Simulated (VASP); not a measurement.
# BaRhO3 (Pm-3m) in VASP: notebook, part 2 of 2

VASP 6.6.1. Earlier steps stand in the parts before.

### 5 Single point, PBEsol

This run uses another cell than the first one, of 13.73 Å³/atom, 1.136 times its volume.

Contents of INCAR:

```
SYSTEM = BaRhO3
PREC = Accurate
ENCUT = 520
EDIFF = 1E-7
ISMEAR = -1
SIGMA = 0.1
LREAL = .FALSE.
LASPH = .TRUE.
NELM = 80
ALGO = Normal
ISIF = 2
LWAVE = .FALSE.
LCHARG = .TRUE.
GGA = PS
LELF = .TRUE.
LVHAR = .TRUE.
NBANDS = 30
```

Contents of KPOINTS:

```
regular mesh
0
G
  6 6 6
  0 0 0
```

Contents of POSCAR:

```
BaRhO3
1.0
    4.0944550000      0.0000000000      0.0000000000
    0.0000000000      4.0944550000      0.0000000000
    0.0000000000      0.0000000000      4.0944550000
Ba Rh O
1 1 3
Direct
    0.0000000000      0.0000000000      0.0000000000
    0.5000000000      0.5000000000      0.5000000000
    0.5000000000      0.0000000000      0.5000000000
    0.0000000000      0.5000000000      0.5000000000
    0.5000000000      0.5000000000      0.0000000000
```

Potentials or basis: VASP PAW PBE potentials, release 64 (Ba_sv, Rh_pv, O).

Started as:

```
cat potpaw_PBE.64/Ba_sv/POTCAR potpaw_PBE.64/Rh_pv/POTCAR potpaw_PBE.64/O/POTCAR > POTCAR
mpirun -np 1 vasp_std > vasp.out
```

OUTCAR:

```text
SYSTEM = BaRhO3
   PREC = Accurate
   ENCUT = 520
   EDIFF = 1E-7
   ISMEAR = -1
   LREAL = .FALSE.
   LASPH = .TRUE.
   NELM = 80
   ISIF = 2
   GGA = PS

 ion  position               nearest neighbor table
   1  0.000  0.000  0.000-   3 2.90   4 2.90   5 2.90   3 2.90   4 2.90   4 2.90   5 2.90   4 2.90
                             3 2.90   5 2.90   3 2.90   5 2.90   2 3.55   2 3.55   2 3.55   2 3.55
   2  0.500  0.500  0.500-   3 2.05   4 2.05   5 2.05   5 2.05   3 2.05   4 2.05   1 3.55   1 3.55
                             1 3.55   1 3.55   1 3.55   1 3.55   1 3.55   1 3.55
   3  0.500  0.000  0.500-   2 2.05   2 2.05   1 2.90   1 2.90   1 2.90   1 2.90
   4  0.000  0.500  0.500-   2 2.05   2 2.05   1 2.90   1 2.90   1 2.90   1 2.90
   5  0.500  0.500  0.000-   2 2.05   2 2.05   1 2.90   1 2.90   1 2.90   1 2.90

  LATTYP: Found a simple cubic cell.
 ALAT       =     4.0944550000

  Lattice vectors:

 A1 = (   4.0944550000,   0.0000000000,   0.0000000000)
 A2 = (   0.0000000000,   4.0944550000,   0.0000000000)
 A3 = (   0.0000000000,   0.0000000000,   4.0944550000)

Analysis of symmetry for initial positions (statically):
=====================================================================
[... 176 lines left out ...]
 cond. band min:       4.3084997735   @ k =   0.5000   0.5000   0.1667
 fundamental gap:      0.0446573922
 Fermi energy:         4.2710416774

 k-point     1 :       0.0000    0.0000    0.0000
  band No.  band energies     occupation
      1     -43.1115      2.00000
      2     -43.1115      2.00000
      3     -43.1115      2.00000
      4     -21.4805      2.00000
      5     -13.6833      2.00000
      6     -13.0029      2.00000
[... 649 lines left out ...]
     29      13.2854      0.00000
     30      15.0631      0.00000

------------------------ aborting loop because EDIFF is reached ----------------------------------------

  FORCE on cell =-STRESS in cart. coord.  units (eV):
  Direction    XX          YY          ZZ          XY          YZ          ZX
  --------------------------------------------------------------------------------------
  -------------------------------------------------------------------------------------
  Total       -4.0661816     -4.0661816     -4.0661816      0.0000000     -0.0000000      0.0000000
  in kB      -94.9093604    -94.9093604    -94.9093604      0.0000000     -0.0000000      0.0000000
  external PRESSURE =     -94.9093604 kB  Pullay stress =       0.0000000 kB

 VOLUME and BASIS-vectors are now :
 -----------------------------------------------------------------------------
  energy-cutoff  :      520.00
  volume of cell :       68.64
      direct lattice vectors                 reciprocal lattice vectors
     4.094455000  0.000000000  0.000000000     0.244232749  0.000000000  0.000000000
     0.000000000  4.094455000  0.000000000     0.000000000  0.244232749  0.000000000
     0.000000000  0.000000000  4.094455000     0.000000000  0.000000000  0.244232749

 POSITION                                       TOTAL-FORCE (eV/Angst)
 -----------------------------------------------------------------------------------
      0.00000      0.00000      0.00000         0.000000      0.000000      0.000000
      2.04723      2.04723      2.04723         0.000000      0.000000      0.000000
      2.04723      0.00000      2.04723         0.000000      0.000000      0.000000
      0.00000      2.04723      2.04723         0.000000      0.000000      0.000000
      2.04723      2.04723      0.00000         0.000000      0.000000      0.000000
 -----------------------------------------------------------------------------------
    total drift:                                0.000000      0.000000     -0.000000

  FREE ENERGIE OF THE ION-ELECTRON SYSTEM (eV)
  ---------------------------------------------------
  free  energy   TOTEN  =       -33.8783092569 eV

  energy  without entropy=      -33.6876102898  energy(sigma->0) =      -33.78295977
```

Wall time 23 s (1 thread of Intel Xeon Platinum 8488C (Sapphire Rapids), shared host); peak memory 0.18 GiB.

Results:

- Free energy: -33.8783 eV
- Pressure: -9.5 GPa
- Band gap on the k mesh: none (metal or under the smearing width)

Caveat: the PAW data sets were made with another functional, which shifts forces and pressure a little; an odd number of electrons without spin polarisation forces a metal; a magnetic or distorted state may lie lower. Spin-orbit coupling is left out, which matters for the levels of Ba.

### 6 Single point, PBEsol

This run uses another cell than the first one, of 14.28 Å³/atom, 1.182 times its volume.

Contents of INCAR:

```
PREC     = Accurate       # precision mode
ENCUT    = 520            # plane-wave cutoff, eV
EDIFF    = 1E-6           # SCF threshold, eV
ISMEAR   = -1             # smearing method
SIGMA    = 0.1            # smearing width, eV
LREAL    = F              # projectors in reciprocal space
LASPH    = T              # aspherical terms in the spheres
NELM     = 60             # most SCF steps
ALGO     = Normal         # electronic algorithm
ISIF     = 2              # what is computed and relaxed
LWAVE    = F              # write WAVECAR
LCHARG   = F              # write CHGCAR
GGA      = PS             # functional
NBANDS   = 30             # bands
```

Contents of KPOINTS:

```
regular mesh
0
Gamma
  6 6 6
```

Changes to POSCAR since step 5:

```diff
@@ -2,5 +2,5 @@
 1.0
-    4.0944550000      0.0000000000      0.0000000000
-    0.0000000000      4.0944550000      0.0000000000
-    0.0000000000      0.0000000000      4.0944550000
+    4.1483355868      0.0000000000      0.0000000000
+    0.0000000000      4.1483355868      0.0000000000
+    0.0000000000      0.0000000000      4.1483355868
 Ba Rh O
```

Potentials or basis: VASP PAW PBE potentials, release 64 (Ba_sv, Rh_pv, O).

Started as:

```
cat potpaw_PBE.64/Ba_sv/POTCAR potpaw_PBE.64/Rh_pv/POTCAR potpaw_PBE.64/O/POTCAR > POTCAR
mpirun -np 1 vasp_std > vasp.out
```

It took 19 s on 1 thread of Intel Xeon Platinum 8488C (Sapphire Rapids), shared host; peak memory 0.2 GiB.

Results (log left out):

```yaml
Free_energy: -33.6819 eV
Pressure: -13.6 GPa
Band_gap_on_the_k_mesh: none (metal or under the smearing width)
```

Levels at points of the mesh, in eV from the Fermi level:
| k point | band 20 | band 21 | band 22 | band 23 | band 24 | band 25 |
| --- | --- | --- | --- | --- | --- | --- |
| (0.00, 0.00, 0.00) | -1.30 | -1.30 | -1.30 | -0.86 | -0.86 | 4.11 |
| (0.50, 0.00, 0.00) | -1.83 | -0.85 | 0.05 | 0.05 | 1.83 | 5.83 |
| (0.50, 0.50, 0.00) | -0.10 | -0.10 | 0.08 | 0.35 | 4.16 | 6.38 |
| (0.50, 0.50, 0.50) | 0.50 | 0.50 | 0.50 | 4.16 | 4.16 | 5.38 |

Caveat: the PAW data sets were made with another functional, which shifts forces and pressure a little; an odd number of electrons without spin polarisation forces a metal; a magnetic or distorted state may lie lower. The run has no spin-orbit coupling, so splittings on Ba are missing.

### 7 Summary

| cell | gap on the mesh (eV) | pressure (GPa) |
| --- | --- | --- |
| Pm-3m, 12.08 Å³/atom | none | 11.1 |
| Pm-3m, 12.63 Å³/atom | none | 2.5 |
| Pm-3m, 13.18 Å³/atom | none | -4.2 |
| Pm-3m, 13.73 Å³/atom | none | -9.5 |
| Pm-3m, 14.28 Å³/atom | none | -13.6 |

Alike in all rows: task single point; level PBEsol; potentials or basis VASP PAW PBE potentials, release 64 (Ba_sv, Rh_pv, O); no spin polarisation; k mesh 6 × 6 × 6; cutoff (eV) 520; smearing fermi-dirac 0.1 eV.

Every run on the cell as given and a fine mesh finds a metal.

Caveats: the PAW data sets were made with another functional, which shifts forces and pressure a little; an odd number of electrons without spin polarisation forces a metal; a magnetic or distorted state may lie lower.

Total energies depend on the potentials used, so only differences within one code and one set of settings carry meaning.
